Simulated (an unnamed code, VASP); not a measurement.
**TiHg in VASP and in the unnamed code**

```xyz
2
Lattice="2.9609 0.0000 0.0000 0.0000 2.9609 0.0000 0.0000 0.0000 4.0660" Properties=species:S:1:pos:R:3 pbc="T T T"
Ti    1.4805    1.4805    2.0330
Hg    0.0000    0.0000    0.0000
```

Alike in both runs: functional PBEsol; k mesh 11 × 11 × 8; occupations fermi-dirac, width 0.05 eV; no spin polarisation.

The unnamed code relaxed the structure, and its values are those at the end. VASP's run is a single point on that final structure, the one shown.

|  | VASP | unnamed code |
| --- | --- | --- |
| version | VASP 6.6.1 | unnamed code |
| potentials or method | VASP PAW PBE potentials, release 64 (Ti_sv, Hg) | PAW with the unnamed code's default frozen-core files, scalar-relativistic |
| plane-wave cutoff (eV) | 520 | 420 |
| valence electrons in the cell | 24 | 32 |

VASP gave:

- pressure (GPa): 0.5

**Question.** What did the unnamed code give for the same quantities?

**Answer.** Pressure (GPa): 0.0.

The two sets of potentials don't hold the same shells in valence. The unnamed code warned: «gradients_without_spin_orbit».

Caveats: the PAW data sets were made with another functional, which shifts forces and pressure a little (VASP). Spin-orbit coupling is left out, which matters for the levels of Hg.

Time and hardware:

- unnamed code: 10 s of wall time on 1 thread (processor not recorded), started by `dft run input.yaml --threads 1 --pin off --max-ram 2048MiB --backend cpu --events-out ev --progress --plain --runs-dir out`.

Each run was timed once on a shared host, so it is rough. The unnamed code's time covers its whole relaxation, of 5 steps. The unnamed code was a development build. These times show the scale of the cost.
